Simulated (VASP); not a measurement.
# Si (P6_3/mmc) in VASP: further runs

Si is run at these levels: r2SCAN; tasks: single point.

All numbers are computed with VASP 6.6.1; they aren't measurements. Logs are shortened: lines on timing, memory, paths and dates and some standing lists are left out, and cuts for length are marked.

## Step 1: The cell of the first run

The structure is hexagonal, space group P6_3/mmc (No. 194). The conventional cell has a = 3.947 Å, b = 3.947 Å, c = 6.228 Å, α = 90.00°, β = 90.00°, γ = 120.00°. Si (site symmetry 3m) has 4 Si at 2.34 to 2.41 Å within 3.1 Å.

This isn't the form of Si at room conditions, which is diamond.

## Step 2: Single point, r2SCAN (biaxial strain in the a-b plane: +3.0 %)

File POSCAR:

```
Si
1.0
    3.9468656084      0.0000000000      0.0000000000
   -1.9734328042      3.4180858822      0.0000000000
    0.0000000000      0.0000000000      6.2276671777
Si
4
Direct
    0.3333333333      0.6666666667      0.0618851665
    0.6666666667      0.3333333333      0.5618851665
    0.3333333333      0.6666666667      0.4381148335
    0.6666666667      0.3333333333      0.9381148335
```

File INCAR.step1:

```
SYSTEM = Si
PREC = Accurate ; ENCUT = 520
ISMEAR = 0 ; SIGMA = 0.02
LREAL = .False. ; LASPH = .True.
NELM = 60 ; NBANDS = 16
GGA = PE ; ALGO = Normal
EDIFF = 1E-4 ; LWAVE = .True.
LCHARG = .False.
```

File INCAR.step2:

```
SYSTEM = Si
PREC = Accurate ; ENCUT = 520
EDIFF = 1E-7 ; ISMEAR = 0
SIGMA = 0.02 ; LREAL = .False.
LASPH = .True. ; NELM = 60
ALGO = Normal ; ISIF = 2
LWAVE = .False. ; LCHARG = .False.
METAGGA = R2SCAN ; LMIXTAU = .True.
NBANDS = 16 ; ISTART = 1
```

File KPOINTS:

```
Automatic mesh
0
Gamma
  12 12 4
  0 0 0
```

Potentials or basis: VASP PAW PBE potentials, release 64 (Si).

On the command line:

```bash
$ cat potpaw_PBE.64/Si/POTCAR > POTCAR
$ cp INCAR.step1 INCAR
$ mpirun -np 1 vasp_std > vasp.out
$ cp INCAR.step2 INCAR
$ mpirun -np 1 vasp_std > vasp.out
```

OUTCAR:

```text
SYSTEM = Si
   PREC = Accurate
   ENCUT = 520
   EDIFF = 1E-7
   ISMEAR = 0
   LREAL = .False.
   LASPH = .True.
   NELM = 60
   ISIF = 2
   METAGGA = R2SCAN
   ISTART = 1

 ion  position               nearest neighbor table
   1  0.333  0.667  0.062-   3 2.34   4 2.41   4 2.41   4 2.41
   2  0.667  0.333  0.562-   4 2.34   3 2.41   3 2.41   3 2.41
   3  0.333  0.667  0.438-   1 2.34   2 2.41   2 2.41   2 2.41
   4  0.667  0.333  0.938-   2 2.34   1 2.41   1 2.41   1 2.41

  LATTYP: Found a hexagonal cell.
 ALAT       =     3.9468656084
 C/A-ratio  =     1.5778766737

  Lattice vectors:

 A1 = (   3.9468656084,   0.0000000000,   0.0000000000)
 A2 = (  -1.9734328042,   3.4180858822,   0.0000000000)
 A3 = (   0.0000000000,   0.0000000000,   6.2276671777)

Analysis of symmetry for initial positions (statically):
=====================================================================
 Subroutine PRICEL returns:
 Original cell was already a primitive cell.

 Routine SETGRP: Setting up the symmetry group for a
 hexagonal supercell.

 Subroutine GETGRP returns: Found 24 space group operations
 (whereof 12 operations were pure point group operations)
 out of a pool of 24 trial point group operations.

The static configuration has the point symmetry D_3d.
 The point group associated with its full space group is D_6h.

Analysis of symmetry for dynamics (positions and initial velocities):
=====================================================================
 Subroutine PRICEL returns:
 Original cell was already a primitive cell.

 Routine SETGRP: Setting up the symmetry group for a
 hexagonal supercell.

 Subroutine GETGRP returns: Found 24 space group operations
 (whereof 12 operations were pure point group operations)
 out of a pool of 24 trial point group operations.

The dynamic configuration has the point symmetry D_3d.
 The point group associated with its full space group is D_6h.

 Subroutine INISYM returns: Found 24 space group operations
 (whereof 12 operations are pure point group operations),
 and found     1 'primitive' translations

----------------------------------------------------------------------------------------

                                     Primitive cell

  volume of cell :      84.0157

  direct lattice vectors                    reciprocal lattice vectors
     3.946865608  0.000000000  0.000000000     0.253365607  0.146280701  0.000000000
    -1.973432804  3.418085882  0.000000000     0.000000000  0.292561403  0.000000000
     0.000000000  0.000000000  6.227667178     0.000000000  0.000000000  0.160573770

  length of vectors
[... 92 lines left out ...]
   ISIF   =      2    stress and relaxation
   ISYM   =      2    0-nonsym 1-usesym 2-fastsym
   POTIM  = 0.5000    time-step for ionic-motion
   TEBEG  =    0.0;   TEEND  =   0.0 temperature during run
   PSTRESS=    0.0 pullay stress
   NELECT =      16.0000    total number of electrons
   NUPDOWN=      -1.0000    fix difference up-down
   EMIN   =  10.00;   EMAX   =-10.00  energy-range for DOS
   EFERMI =   0.00;   METHOD = LEGACY
   ISMEAR =     0;   SIGMA  =   0.02  broadening in eV -4-tet -1-fermi 0-gaus
   EFERMI_NEDOS =   21; number of points for ismear=-14 and -15
   IALGO  =     38    algorithm
   IMIX   =      4    mixing-type and parameters
     AMIX     =   0.40;   BMIX     =  1.00
     AMIX_MAG =   1.60;   BMIX_MAG =  1.00
  volume/ion in A,a.u.               =      21.00       141.74
  Fermi-wavevector in a.u.,A,eV,Ry     =   0.941878  1.779891 12.070190  0.887134
  Thomas-Fermi vector in A             =   2.069432
   LORBIT       =      0    0 simple, 1 ext, 2 COOP (PROOUT), +10 PAW based schemes
   METAGGA = R2SCAN    functional components
   LHFCALC =     F    Hartree Fock is set to
   AEXX    =    0.0000 exact exchange contribution
   IVDW    =     0    specifies the selected vdW correction
   LEPSILON=     F    determine dielectric tensor
   LRPA    =     F    only Hartree local field effects (RPA)
 non-spin polarized calculation
 Gauss-broadening in eV      SIGMA  =   0.02
  energy-cutoff  :      520.00
  volume of cell :       84.02
 maximum number of plane-waves:      2297
 NGX is ok and might be reduce to    30
   NGX = 15   NGY = 15   NGZ = 23

 number of electron      15.9999998 magnetization

 Free energy of the ion-electron system (eV)
  ---------------------------------------------------
  ext. energy  EPLUGINS =         0.00000000
  ---------------------------------------------------
  free energy    TOTEN  =       -34.93121051 eV

  energy without entropy =      -34.93121051  energy(sigma->0) =      -34.93121051

 E-fermi :   5.5959     XC(G=0):  -9.6574

 val. band max:        5.4965972736   @ k =   0.0000   0.0000   0.0000
 cond. band min:       5.9869559264   @ k =   0.5000   0.0000   0.0000
 fundamental gap:      0.4903586528
 Fermi energy:         5.5959101480

 k-point     1 :       0.0000    0.0000    0.0000
  band No.  band energies     occupation
      1      -6.9509      2.00000
      2      -4.3494      2.00000
      3      -1.8253      2.00000
      4       3.7124      2.00000
      5       3.7124      2.00000
      6       5.2762      2.00000
[... 433 lines left out ...]
      3      -1.4802      2.00000
      4       0.4380      2.00000
      5       1.3135      2.00000
      6       2.6944      2.00000
[... 8 lines left out ...]
     15      12.7115      0.00000
     16      12.8323      0.00000

 [... further k-points ...]

------------------------ aborting loop because EDIFF is reached ----------------------------------------

  FORCE on cell =-STRESS in cart. coord.  units (eV):
  Direction    XX          YY          ZZ          XY          YZ          ZX
  --------------------------------------------------------------------------------------
  -------------------------------------------------------------------------------------
  Total       -3.5692573     -3.5692573      1.4872998      0.0000000      0.0000000     -0.0000000
  in kB      -68.0656084    -68.0656084     28.3627537      0.0000000      0.0000000     -0.0000000
  external PRESSURE =     -35.9228210 kB  Pullay stress =       0.0000000 kB

 VOLUME and BASIS-vectors are now :
 -----------------------------------------------------------------------------
  energy-cutoff  :      520.00
  volume of cell :       84.02
      direct lattice vectors                 reciprocal lattice vectors
     3.946865608  0.000000000  0.000000000     0.253365607  0.146280701  0.000000000
    -1.973432804  3.418085882  0.000000000     0.000000000  0.292561403  0.000000000
     0.000000000  0.000000000  6.227667178     0.000000000  0.000000000  0.160573770

 POSITION                                       TOTAL-FORCE (eV/Angst)
 -----------------------------------------------------------------------------------
     -0.00000      2.27872      0.38540         0.000000     -0.000000     -0.282049
      1.97343      1.13936      3.49923        -0.000000      0.000000     -0.282049
     -0.00000      2.27872      2.72843         0.000000     -0.000000      0.282049
      1.97343      1.13936      5.84227        -0.000000      0.000000      0.282049
 -----------------------------------------------------------------------------------
    total drift:                               -0.000000      0.000000     -0.000000

  FREE ENERGIE OF THE ION-ELECTRON SYSTEM (eV)
  ---------------------------------------------------
  free  energy   TOTEN  =       -34.9312105060 eV

  energy  without entropy=      -34.9312105060  energy(sigma->0) =      -34.93121051
```

OSZICAR.step1:

```text
N       E                     dE             d eps       ncg     rms          rms(c)
DAV:   1     0.262349802479E+02    0.26235E+02   -0.60508E+03  1824   0.824E+02
DAV:   2    -0.200407406256E+02   -0.46276E+02   -0.41926E+02  2512   0.119E+02
DAV:   3    -0.218715814965E+02   -0.18308E+01   -0.18181E+01  2464   0.225E+01
DAV:   4    -0.218931437673E+02   -0.21562E-01   -0.21558E-01  2320   0.316E+00
DAV:   5    -0.218935570213E+02   -0.41325E-03   -0.41325E-03  2424   0.410E-01    0.650E+00
DAV:   6    -0.216732791818E+02    0.22028E+00   -0.88495E-02  2240   0.141E+00    0.394E+00
DAV:   7    -0.215689380286E+02    0.10434E+00   -0.19162E-01  2168   0.216E+00    0.224E-01
DAV:   8    -0.215715731035E+02   -0.26351E-02   -0.14267E-02  2288   0.613E-01    0.119E-01
DAV:   9    -0.215720798536E+02   -0.50675E-03   -0.66693E-04  2392   0.147E-01    0.868E-02
DAV:  10    -0.215722473588E+02   -0.16751E-03   -0.18099E-04  2192   0.656E-02    0.177E-02
DAV:  11    -0.215722570043E+02   -0.96455E-05   -0.11375E-05  1184   0.187E-02
   1 F= -.21572257E+02 E0= -.21572257E+02  d E =-.731688E-24
```

Wall time 3.6 min (1 thread of Intel Xeon Platinum 8259CL at 2.50GHz (Skylake/Cascade Lake), shared host); peak memory 0.22 GiB.

Results:

```
Free energy            : -34.9312 eV
Pressure               : -3.6 GPa
Largest force          : 0.282 eV/Å
Band gap on the k mesh : 0.49 eV (least direct gap 0.72 eV)
```

Forces on the atoms (eV/Å):
```
Si   0.000  0.000 -0.282
Si   0.000  0.000 -0.282
Si   0.000  0.000  0.282
Si   0.000  0.000  0.282
```

Stress tensor (GPa, compression positive):
```
-6.81  0.00  0.00
 0.00 -6.81  0.00
 0.00  0.00  2.84
```

Levels at points of the mesh, in eV from the valence-band top:
| k point | band 5 | band 6 | band 7 | band 8 | band 9 | band 10 | band 11 | band 12 |
| --- | --- | --- | --- | --- | --- | --- | --- | --- |
| (0.00, 0.00, 0.00) | -1.78 | -0.22 | 0.00 | 0.00 | 0.72 | 1.96 | 1.96 | 3.23 |
| (0.50, 0.00, 0.00) | -4.70 | -3.26 | -2.97 | -1.39 | 0.49 | 2.65 | 3.24 | 3.47 |
| (0.00, 0.00, 0.50) | -1.10 | -1.10 | -1.10 | -1.10 | 1.64 | 1.64 | 3.08 | 3.08 |
| (0.50, 0.00, 0.50) | -2.53 | -2.53 | -2.30 | -2.30 | 1.16 | 1.16 | 2.18 | 2.18 |

Caveat: the cell differs from its parent crystal (biaxial strain in the a-b plane: +3.0 %); the stress differs along the axes, from -7 to 3 GPa; semilocal functionals underestimate gaps, and a narrow one can read as zero; the PAW data sets were made with another functional, which shifts forces and pressure a little. A k mesh can miss the band edges.

## Step 3: Single point, r2SCAN (biaxial strain in the a-b plane: +3.0 %, then relaxed in part)

File POSCAR:

```
Si
1.0
    3.9468656084      0.0000000000      0.0000000000
   -1.9734328042      3.4180858822      0.0000000000
    0.0000000000      0.0000000000      6.2892750777
Si
4
Direct
    0.3333333333      0.6666666667      0.0608608547
    0.6666666667      0.3333333333      0.5608608547
    0.3333333333      0.6666666667      0.4391391453
    0.6666666667      0.3333333333      0.9391391453
```

File INCAR.step1:

```
  PREC = Accurate
  ENCUT = 520
  ISMEAR = 0
  SIGMA = 0.02
  LREAL = F
  LASPH = T
  NELM = 100
  NBANDS = 16
  GGA = PE
  ALGO = Normal
  EDIFF = 1E-4
  LWAVE = T
  LCHARG = F
```

File INCAR.step2:

```
  PREC = Accurate
  ENCUT = 520
  EDIFF = 1E-6
  ISMEAR = 0
  SIGMA = 0.02
  LREAL = F
  LASPH = T
  NELM = 100
  ALGO = Normal
  ISIF = 2
  LWAVE = F
  LCHARG = F
  METAGGA = R2SCAN
  LMIXTAU = T
  NBANDS = 16
  ISTART = 1
```

File KPOINTS:

```
Automatic mesh
0
Gamma
  12 12 4
```

Potentials or basis: VASP PAW PBE potentials, release 64 (Si).

On the command line:

```bash
$ cat potpaw_PBE.64/Si/POTCAR > POTCAR
$ cp INCAR.step1 INCAR
$ mpirun -np 1 vasp_std > vasp.out
$ cp INCAR.step2 INCAR
$ mpirun -np 1 vasp_std > vasp.out
```

It took 3 min on 1 thread of Intel Xeon Platinum 8259CL at 2.50GHz (Skylake/Cascade Lake), shared host; peak memory 0.22 GiB.

The run converged. Its results:

- Free energy: -34.9414 eV
- Pressure: -4.5 GPa
- Band gap on the k mesh: 0.58 eV (least direct gap 0.82 eV)

Forces in eV/Å, atoms in the order of the input:
```
Si   0.000  0.000  0.003
Si   0.000  0.000  0.003
Si   0.000  0.000 -0.003
Si   0.000  0.000 -0.003
```

Stress tensor (GPa, compression positive):
```
-6.67  0.00  0.00
 0.00 -6.67  0.00
 0.00  0.00 -0.20
```

Levels at points of the mesh, in eV from the valence-band top:
```
           k point  band 6  band 7  band 8  band 9  band 10  band 11
(0.00, 0.00, 0.00)   -0.10    0.00    0.00    0.82     2.08     2.08
(0.50, 0.00, 0.00)   -3.16   -2.83   -1.39    0.58     2.64     3.39
(0.00, 0.00, 0.50)   -1.03   -1.03   -1.03    1.70     1.70     3.15
(0.50, 0.00, 0.50)   -2.46   -2.24   -2.24    1.22     1.22     2.16
```

Caveat: the cell differs from its parent crystal (biaxial strain in the a-b plane: +3.0 %, then relaxed in part); the stress differs along the axes, from -7 to -0 GPa; semilocal functionals underestimate gaps, and a narrow one can read as zero; the PAW data sets were made with another functional, which shifts forces and pressure a little. A k mesh can miss the band edges.

## Step 4: Single point, r2SCAN

File POSCAR:

```
Si
1.0
   -3.8319083606      0.0000000000      0.0000000000
   -1.9159541803     -3.3185299852      0.0000000000
    0.0000000000      0.0000000000     12.6836398318
Si
8
Direct
    0.3333333333      0.3333333333      0.0315454392
    0.3333333333      0.3333333333      0.5315454392
    0.6666666667      0.6666666667      0.2815454392
    0.6666666667      0.6666666667      0.7815454392
    0.3333333333      0.3333333333      0.2184545608
    0.3333333333      0.3333333333      0.7184545608
    0.6666666667      0.6666666667      0.4684545608
    0.6666666667      0.6666666667      0.9684545608
```

File INCAR.step1:

```
SYSTEM = Si
ALGO = Normal
EDIFF = 1E-4
ENCUT = 520
GGA = PE
ISMEAR = 0
LASPH = .TRUE.
LCHARG = .FALSE.
LREAL = .FALSE.
LWAVE = .TRUE.
NBANDS = 26
NELM = 60
PREC = Accurate
SIGMA = 0.05
```

File INCAR.step2:

```
SYSTEM = Si
ALGO = Normal
EDIFF = 1E-6
ENCUT = 520
ISIF = 2
ISMEAR = 0
ISTART = 1
LASPH = .TRUE.
LCHARG = .FALSE.
LMIXTAU = .TRUE.
LREAL = .FALSE.
LWAVE = .FALSE.
METAGGA = R2SCAN
NBANDS = 26
NELM = 60
PREC = Accurate
SIGMA = 0.05
```

File KPOINTS:

```
k-points
0
G
  8 8 2
  0 0 0
```

On the command line:

```bash
$ cat potpaw_PBE.64/Si/POTCAR > POTCAR
$ cp INCAR.step1 INCAR
$ mpirun -np 1 vasp_std > vasp.out
$ cp INCAR.step2 INCAR
$ mpirun -np 1 vasp_std > vasp.out
```

Run time: 2.8 min. Hardware: 1 thread of Intel Xeon Platinum 8488C (Sapphire Rapids), shared host; peak memory 0.3 GiB.

The run converged. Its results:

| Property | Result |
| --- | --- |
| Free energy | -70.0917 eV |
| Pressure | -0.2 GPa |
| Largest force | 0.006 eV/Å |
| Band gap on the k mesh | 0.62 eV |

Forces on the atoms (eV/Å):
```
Si   0.000  0.000 -0.006
Si   0.000  0.000 -0.006
Si   0.000  0.000 -0.006
Si   0.000  0.000 -0.006
Si   0.000  0.000  0.006
Si   0.000  0.000  0.006
Si   0.000  0.000  0.006
Si   0.000  0.000  0.006
```

Stress tensor (GPa, compression positive):
```
-0.19  0.00  0.00
 0.00 -0.19  0.00
 0.00  0.00 -0.27
```

Levels at points of the mesh, in eV from the valence-band top:
| k point | band 14 | band 15 | band 16 | band 17 | band 18 | band 19 |
| --- | --- | --- | --- | --- | --- | --- |
| (0.00, 0.00, 0.00) | -0.38 | 0.00 | 0.00 | 1.38 | 2.15 | 2.15 |
| (0.50, 0.00, 0.00) | -2.55 | -2.55 | -1.53 | 0.62 | 1.15 | 1.15 |
| (0.00, 0.00, 0.50) | -0.36 | -0.36 | -0.36 | 1.58 | 1.58 | 2.50 |
| (0.50, 0.00, 0.50) | -2.47 | -1.89 | -1.89 | 0.83 | 0.83 | 1.41 |

Caveat: semilocal functionals underestimate gaps, and a narrow one can read as zero; the PAW data sets were made with another functional, which shifts forces and pressure a little.

## Step 5: Overview

```tsv
cell	k mesh	smearing	gap on the mesh (eV)	pressure (GPa)	largest force (eV/Å)
a = 3.947, b = 3.947, c = 6.228 Å, angles 90.0, 90.0, 120.0°, 4 atoms, atomic positions A	12 × 12 × 4	gaussian 0.02 eV	0.49	-3.6	0.28
a = 3.947, b = 3.947, c = 6.289 Å, angles 90.0, 90.0, 120.0°, 4 atoms, atomic positions B	12 × 12 × 4	gaussian 0.02 eV	0.58	-4.5	-
a = 3.832, b = 3.832, c = 12.684 Å, angles 90.0, 90.0, 60.0°, 8 atoms, atomic positions C	8 × 8 × 2	gaussian 0.05 eV	0.62	-0.2	0.01
```

Alike in all rows: task single point; level r2SCAN; potentials or basis VASP PAW PBE potentials, release 64 (Si); no spin polarisation; cutoff (eV) 520.

Caveats: semilocal functionals underestimate gaps, and a narrow one can read as zero; the PAW data sets were made with another functional, which shifts forces and pressure a little; the stress differs along the axes, from -7 to 3 GPa (at least some runs); the stress differs along the axes, from -7 to -0 GPa (at least some runs).

Absolute energies hang on the potentials; compare differences alone.
